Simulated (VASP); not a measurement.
# Gap, carriers and strain in CaS (Fm-3m), part 5 of 8

Wanted: where the band edges of CaS lie, how heavy the carriers are and how strain moves the gap. The start is a cell from a database of measured crystal structures.

VASP 6.6.1, plane waves and PAW; the level of theory is named at each step.

So far, least gap on mesh and path (eV): step 3 (bands on a dense mesh, PBE) 2.35; step 5 (bands with spin-orbit coupling, PBE, spin-orbit coupling) 2.31.

The database entry behind the starting cell differs from later determinations by our own check (0.1 to 0.3 % short, probably kX units), so it need not match the best structure at ambient conditions.

## Step 7: Dielectric tensor, Born charges and zone-centre modes (continued)

Level of this step: PBE; plane waves and PAW (Ca_sv, S) (VASP).

Transverse limit, no LO-TO splitting. The modes at Γ (shares of kinetic energy by element, %):

| mode | frequency (cm⁻¹) | symmetry | IR | Ca % | S % |
| --- | --- | --- | --- | --- | --- |
| 1 | 0.0 | acoustic | 4.9e-9 | 56 | 44 |
| 2 | 0.0 | acoustic | 4.9e-9 | 56 | 44 |
| 3 | 0.0 | acoustic | 4.9e-9 | 56 | 44 |
| 4 | 223.2 | T1u | 0.31 | 44 | 56 |
| 5 | 223.2 | T1u | 0.31 | 44 | 56 |
| 6 | 223.2 | T1u | 0.31 | 44 | 56 |

Displacements in mode 5 (223.2 cm⁻¹), the largest set to 1:
```
Ca1  0.00 -0.80 -0.35
S2   0.00  1.00  0.44
```

## Step 8: Bands on the mesh of the strain series

The unstrained gap is taken on the mesh of the strained cells, so that mesh errors cancel.

The input, INCAR:

```
SYSTEM = CaS
PREC = Accurate
ENCUT = 400
EDIFF = 1E-06
NELM = 100
ISMEAR = 0
SIGMA = 0.02
LREAL = .FALSE.
ALGO = Normal
GGA = PE
NBANDS = 20
LORBIT = 11
LWAVE = .FALSE.
LCHARG = .FALSE.
KPAR = 4
ISIF = 2
```

The input, POSCAR:

```
CaS
1.0
    0.0000000000      2.8430000000      2.8430000000
    2.8430000000      0.0000000000      2.8430000000
    2.8430000000      2.8430000000      0.0000000000
Ca S
1 1
Direct
    0.0000000000      0.0000000000      0.0000000000
    0.5000000000      0.5000000000      0.5000000000
```

The input, KPOINTS:

```
Automatic mesh
0
Gamma
8 8 8
0 0 0
```

The input, KPOINTS_OPT:

```
Line mode
16
Line-mode
Reciprocal
  0.00000000   0.00000000   0.00000000 GAMMA
  0.50000000   0.00000000   0.50000000 X

  0.50000000   0.00000000   0.50000000 X
  0.50000000   0.25000000   0.75000000 W

  0.50000000   0.25000000   0.75000000 W
  0.37500000   0.37500000   0.75000000 K

  0.37500000   0.37500000   0.75000000 K
  0.00000000   0.00000000   0.00000000 GAMMA

  0.00000000   0.00000000   0.00000000 GAMMA
  0.50000000   0.50000000   0.50000000 L

  0.50000000   0.50000000   0.50000000 L
  0.62500000   0.25000000   0.62500000 U

  0.62500000   0.25000000   0.62500000 U
  0.50000000   0.25000000   0.75000000 W

  0.50000000   0.25000000   0.75000000 W
  0.50000000   0.50000000   0.50000000 L

  0.50000000   0.50000000   0.50000000 L
  0.37500000   0.37500000   0.75000000 K

  0.62500000   0.25000000   0.62500000 U
  0.50000000   0.00000000   0.50000000 X
```

The projector-augmented-wave data sets are Ca_sv and S (PBE family, release 64).

Command:

```
mpirun -np 4 vasp_std
```

Log:

```text
[... set-up lines as in an earlier step ...]
 entering main loop
       N       E                     dE             d eps       ncg     rms          rms(c)
DAV:   1     0.104979066725E+03    0.10498E+03   -0.62117E+03  1160   0.618E+02
DAV:   2    -0.641626226652E+01   -0.11140E+03   -0.10481E+03  1320   0.193E+02
DAV:   3    -0.104763123273E+02   -0.40601E+01   -0.40228E+01  1456   0.360E+01
DAV:   4    -0.106174590829E+02   -0.14115E+00   -0.14093E+00  1648   0.560E+00
DAV:   5    -0.106180604958E+02   -0.60141E-03   -0.60141E-03  1396   0.426E-01    0.505E+00
DAV:   6    -0.103634135212E+02    0.25465E+00   -0.22845E-01  1392   0.240E+00    0.332E+00
DAV:   7    -0.103557299617E+02    0.76836E-02   -0.85897E-02  1528   0.155E+00    0.184E+00
DAV:   8    -0.103625568119E+02   -0.68269E-02   -0.16513E-02  1324   0.888E-01    0.466E-01
DAV:   9    -0.103619735127E+02    0.58330E-03   -0.68150E-04  1308   0.256E-01    0.727E-02
DAV:  10    -0.103622219984E+02   -0.24849E-03   -0.17898E-04  1472   0.803E-02    0.215E-02
DAV:  11    -0.103622591402E+02   -0.37142E-04   -0.45488E-05  1280   0.385E-02    0.235E-02
DAV:  12    -0.103622596749E+02   -0.53462E-06   -0.31148E-06  1340   0.108E-02
   1 F= -.10362260E+02 E0= -.10362260E+02  d E =-.818039E-16
 Start KPOINTS_OPT (optional k-point list driver)
k-point batch [1-29\160]
       N       E                     dE             ncg
DAV:   1    -0.209892658403E+04   -0.12816E+05     1160
DAV:   2    -0.521826636784E+04   -0.31193E+04     1384
DAV:   3    -0.532760799352E+04   -0.10934E+03     1476
DAV:   4    -0.533118397459E+04   -0.35760E+01     1632
DAV:   5    -0.533119884595E+04   -0.14871E-01     1432
DAV:   6    -0.533119904565E+04   -0.19970E-03     1640
DAV:   7    -0.533119904658E+04   -0.92922E-06     1228
[...]
k-point batch [146-160\160]
       N       E                     dE             ncg
DAV:   1     0.532281928696E+04   -0.84980E+04      600
DAV:   2     0.380840461702E+04   -0.15144E+04      696
DAV:   3     0.375077395271E+04   -0.57631E+02      788
DAV:   4     0.374900544730E+04   -0.17685E+01      820
DAV:   5     0.374899910154E+04   -0.63458E-02      728
DAV:   6     0.374899901854E+04   -0.82998E-04      836
DAV:   7     0.374899901819E+04   -0.35066E-06      616
```

Run time: 10 s. Hardware: 4 MPI ranks of AMD EPYC 9R45, shared host; peak memory 0.58 GiB.

OUTCAR, selected parts (step 8):

```text
   k-points           NKPTS =     29   k-points in BZ     NKDIM =     29   number of bands    NBANDS=     20

   NELECT =      16.0000    total number of electrons

 E-fermi :   2.8674

 k-point     1 :       0.0000    0.0000    0.0000
  band No.  band energies     occupation
    ...
      4     -17.3992      2.00000
      5      -8.5795      2.00000
      6       2.7626      2.00000
      7       2.7626      2.00000
      8       2.7626      2.00000
      9       6.9259      0.00000
     10       6.9259      0.00000
     11       6.9259      0.00000
     12       6.9384      0.00000
     13       7.5254      0.00000
    ...

  Total        0.2755879      0.2755879      0.2755879     -0.0000000      0.0000000      0.0000000
  in kB        9.6074937      9.6074937      9.6074937     -0.0000000      0.0000000      0.0000000
  external PRESSURE =       9.6074937 kB  Pullay stress =       0.0000000 kB

 POSITION                                       TOTAL-FORCE (eV/Angst)
 -----------------------------------------------------------------------------------
      0.00000      0.00000      0.00000         0.000000      0.000000      0.000000
      2.84300      2.84300      2.84300        -0.000000     -0.000000     -0.000000
 -----------------------------------------------------------------------------------
    total drift:                                0.000000      0.000000      0.000000

  FREE ENERGIE OF THE ION-ELECTRON SYSTEM (eV)
  ---------------------------------------------------
  free  energy   TOTEN  =       -10.3622596749 eV

  energy  without entropy=      -10.3622596749  energy(sigma->0) =      -10.36225967

[... 8 parts as in an earlier step ...]

[... 8 further parts left out ...]
```

Numbers from this step:

```yaml
scf_cycles: 12
bands: 20
irreducible_k_points: 29
free_energy_toten: -10.36 eV
fermi_energy: 2.867 eV
pressure: 0.9607 GPa
least_gap_on_mesh_and_path: 2.345 eV
least_direct_gap_on_mesh_and_path: 3.155 eV
```

The electronic bands at the labelled points (eV, zero at the valence-band top; v1 is the highest filled band, c1 the lowest empty one):

```csv
point,v3,v2,v1,c1,c2,c3,c4
Γ,0.00,0.00,0.00,4.16,4.16,4.16,4.18
0.53 of the way,-2.06,-0.57,-0.57,3.01,5.21,5.31,6.06
X,-2.29,-0.81,-0.81,2.35,5.61,6.04,6.80
0.53 of the way,-2.15,-1.25,-1.24,3.25,5.86,6.26,6.60
W,-1.79,-1.79,-1.56,4.83,4.83,6.01,6.45
0.53 of the way,-1.99,-1.83,-1.22,3.99,5.75,6.20,6.51
K,-2.04,-1.88,-1.03,3.68,6.32,6.44,6.45
0.53 of the way,-1.99,-0.84,-0.80,4.55,4.87,5.18,5.66
Γ,0.00,0.00,0.00,4.16,4.16,4.16,4.18
0.53 of the way,-1.98,-0.73,-0.73,4.33,5.07,5.07,6.35
L,-3.11,-1.17,-1.17,5.23,6.08,6.21,6.21
0.53 of the way,-2.71,-1.50,-1.13,4.77,5.79,6.21,6.81
U,-2.04,-1.88,-1.03,3.68,6.32,6.44,6.45
0.53 of the way,-1.97,-1.82,-1.27,4.07,5.64,6.16,6.50
W,-1.79,-1.79,-1.56,4.83,4.83,6.01,6.45
0.47 of the way,-2.58,-1.54,-1.18,4.97,5.25,6.49,6.76
L,-3.11,-1.17,-1.17,5.23,6.08,6.21,6.21
0.47 of the way,-2.80,-1.43,-1.14,4.91,5.78,6.20,6.80
K,-2.04,-1.88,-1.03,3.68,6.32,6.44,6.45
jump to U,-2.04,-1.88,-1.03,3.68,6.32,6.44,6.45
0.47 of the way,-2.22,-1.23,-0.89,2.81,5.92,6.45,6.67
X,-2.29,-0.81,-0.81,2.35,5.61,6.04,6.80
```

Of the projections kept (Ca, S), the largest for each band there; the rest of the weight can lie on other orbitals:

```csv
point,v3,v2,v1,c1,c2,c3,c4
Γ,S 0.98,S 0.98,S 0.98,Ca 1.00,Ca 1.00,Ca 1.00,S 0.63
X,S 0.87,S 0.94,S 0.94,Ca 1.00,Ca 1.00,Ca 0.83,Ca 0.94
W,S 0.87,S 0.87,S 0.86,Ca 0.84,Ca 0.84,Ca 1.00,Ca 0.94
K,S 0.87,S 0.86,S 0.88,Ca 0.87,Ca 0.90,Ca 0.96,Ca 1.00
Γ,S 0.98,S 0.98,S 0.98,Ca 1.00,Ca 1.00,Ca 1.00,S 0.63
L,S 0.82,S 0.82,S 0.82,S 0.51,Ca 0.87,Ca 0.98,Ca 0.98
```

The electronic bands as a text plot (rows in eV, shown from -3.1 to 8.3 only):

```
    8.1 |           +    ++++            +++    +    + +++
    7.6 |   +  +        +  + +          +  +++++      +   ++++
    7.2 |       +        ++ ++         +     +       +      + +
    6.7 |      ++++++++++     +        ++  ++++++++++++   +++++++
    6.2 |  + ++ +++  ++++++ ++ +      +  +++++++++++ ++++++++++++
    5.7 | +   +++++++  +  +++        + ++  +++  +     ++  ++   ++
    5.2 |   ++++     ++    ++++++   + +  +++     +  +++++++
    4.8 |++++         +   +  +++++++ + ++   +     +++      +
    4.3 |++          + + +    +++++++++      +   +          +
    3.8 | ++        +   +                     +++            +
    3.3 |   +                                                 +
    2.9 |    ++    +                                           +
    2.4 |      ++++                                             +
    1.9 |
    1.4 |
    0.9 |
    0.5 |
    0.0 |***                    ****
   -0.5 | * ***               ***   **
   -1.0 |  *   *****    ******      * ***********    ************
   -1.4 |   *       ****   **  *     *     ***   ******* ***  *
   -1.9 |    *      *******   *       *       ******        ***
   -2.4 |     ******      ****         *     **     *       *  **
   -2.9 |                               *****        *******
         Γ       X    W  K        Γ      L     U  W     L   K|U X
```

On this path the gap is indirect, 2.35 eV, with the valence top at Γ and the conduction bottom at X. The least direct gap is 3.15 eV.

## Step 9: Strained cell, atoms relaxed, strain hydrostatic -0.5 %

Strain can move atoms inside the cell where symmetry leaves them free, so a relaxation comes before the gap is read.

Changes to INCAR since step 8:

```diff
@@ -10,3 +10,3 @@
 GGA = PE
-NBANDS = 20
+NBANDS = 14
 LORBIT = 11
@@ -15,2 +15,5 @@
 KPAR = 4
+IBRION = 2
+NSW = 30
 ISIF = 2
+EDIFFG = -0.003
```

The input, POSCAR:

```
CaS
1.0
    0.0000000000      2.8287850000      2.8287850000
    2.8287850000      0.0000000000      2.8287850000
    2.8287850000      2.8287850000      0.0000000000
Ca S
1 1
Direct
    0.0000000000      0.0000000000      0.0000000000
    0.5000000000      0.5000000000      0.5000000000
```

KPOINTS is that of step 8.

Command:

```
mpirun -np 4 vasp_std
```

Log:

```text
[... set-up lines as in an earlier step ...]
 entering main loop
       N       E                     dE             d eps       ncg     rms          rms(c)
DAV:   1     0.967596797723E+02    0.96760E+02   -0.66841E+03   812   0.873E+02
DAV:   2    -0.625297065177E+01   -0.10301E+03   -0.98581E+02   980   0.242E+02
DAV:   3    -0.103839892389E+02   -0.41310E+01   -0.40991E+01  1098   0.467E+01
DAV:   4    -0.106065913749E+02   -0.22260E+00   -0.22244E+00  1196   0.944E+00
DAV:   5    -0.106088434620E+02   -0.22521E-02   -0.22520E-02  1074   0.983E-01    0.507E+00
DAV:   6    -0.103580945558E+02    0.25075E+00   -0.46195E-01   974   0.342E+00    0.344E+00
DAV:   7    -0.103496898287E+02    0.84047E-02   -0.11468E-01  1106   0.210E+00    0.179E+00
DAV:   8    -0.103558989903E+02   -0.62092E-02   -0.18402E-02   896   0.118E+00    0.223E-01
DAV:   9    -0.103556574533E+02    0.24154E-03   -0.10908E-03  1010   0.315E-01    0.810E-02
DAV:  10    -0.103558869132E+02   -0.22946E-03   -0.32066E-04  1094   0.133E-01    0.263E-02
DAV:  11    -0.103559269384E+02   -0.40025E-04   -0.80333E-05   860   0.799E-02    0.202E-02
DAV:  12    -0.103559262563E+02    0.68201E-06   -0.42900E-06  1076   0.143E-02
   1 F= -.10355926E+02 E0= -.10355926E+02  d E =-.103559E+02
 curvature:   0.00 expect dE= 0.000E+00 dE for cont linesearch  0.000E+00
 trial: gam= 0.00000 g(F)=  0.106E-59 g(S)=  0.000E+00 ort = 0.000E+00 (trialstep = 0.100E+01)
 search vector abs. value=  0.100E-09
 reached required accuracy - stopping structural energy minimisation
```

It took 2.6 s on 4 MPI ranks; peak memory 0.51 GiB.

From OUTCAR (step 9):

```text
   ENCUT  =  400.0 eV  29.40 Ry    5.42 a.u.   6.52  6.52  6.52*2*pi/ulx,y,z

   NELECT =      16.0000    total number of electrons

 E-fermi :   3.0620

 k-point     1 :       0.0000    0.0000    0.0000
  band No.  band energies     occupation
    ...
      4     -17.2410      2.00000
      5      -8.5221      2.00000
      6       2.8705      2.00000
      7       2.8705      2.00000
      8       2.8705      2.00000
      9       7.0311      0.00000
     10       7.0311      0.00000
     11       7.0311      0.00000
     12       7.1416      0.00000
     13       7.6438      0.00000
    ...

  Total        0.5412582      0.5412582      0.5412582     -0.0000000      0.0000000     -0.0000000
  in kB       19.1551372     19.1551372     19.1551372     -0.0000000      0.0000000     -0.0000000
  external PRESSURE =      19.1551372 kB  Pullay stress =       0.0000000 kB

 POSITION                                       TOTAL-FORCE (eV/Angst)
 -----------------------------------------------------------------------------------
      0.00000      0.00000      0.00000        -0.000000      0.000000     -0.000000
      2.82878      2.82878      2.82878         0.000000     -0.000000      0.000000
 -----------------------------------------------------------------------------------
    total drift:                                0.000000      0.000000      0.000000

  FREE ENERGIE OF THE ION-ELECTRON SYSTEM (eV)
  ---------------------------------------------------
  free  energy   TOTEN  =       -10.3559262563 eV

  energy  without entropy=      -10.3559262563  energy(sigma->0) =      -10.35592626

[... 5 parts as in an earlier step ...]

[... 12 further parts left out ...]
```

CONTCAR:

```
CaS
   1.00000000000000
     0.0000000000000000    2.8287849999999999    2.8287849999999999
     2.8287849999999999    0.0000000000000000    2.8287849999999999
     2.8287849999999999    2.8287849999999999    0.0000000000000000
  Ca              S
     1     1
Direct
     0.0000000000000000    0.0000000000000000    0.0000000000000000
     0.5000000000000000    0.5000000000000000    0.5000000000000000
```

The forces vanish from the start, and no atom moves.

Numbers from this step:

```
bands                          : 14
Fermi energy                   : 3.062 eV
pressure                       : 1.916 GPa
gap on the k-mesh              : 2.311 eV
least direct gap on the k-mesh : 3.130 eV
```

(Continued in part 6 of 8.)

[Lines on the potential files, build, host, timing and source positions are cut from VASP's logs without a mark.]

[Logs are printed without paths, hosts, clocks, repeated set-up lines and the standing remarks that a program may print on its own settings, such as how far it seeks lower states.]

[Hosts, paths, dates, database ids (printed as entryN), source tags and the programs' standing remarks are cut or masked in the printed files.]

[In band tables of VASP the shares of atoms and orbitals are scaled to a sum of 1 inside the atoms' spheres.]

[Gaps and slopes under strain along one axis are those of the sampled path and mesh points; where strain splits equal valleys, another of them can be the edge.]
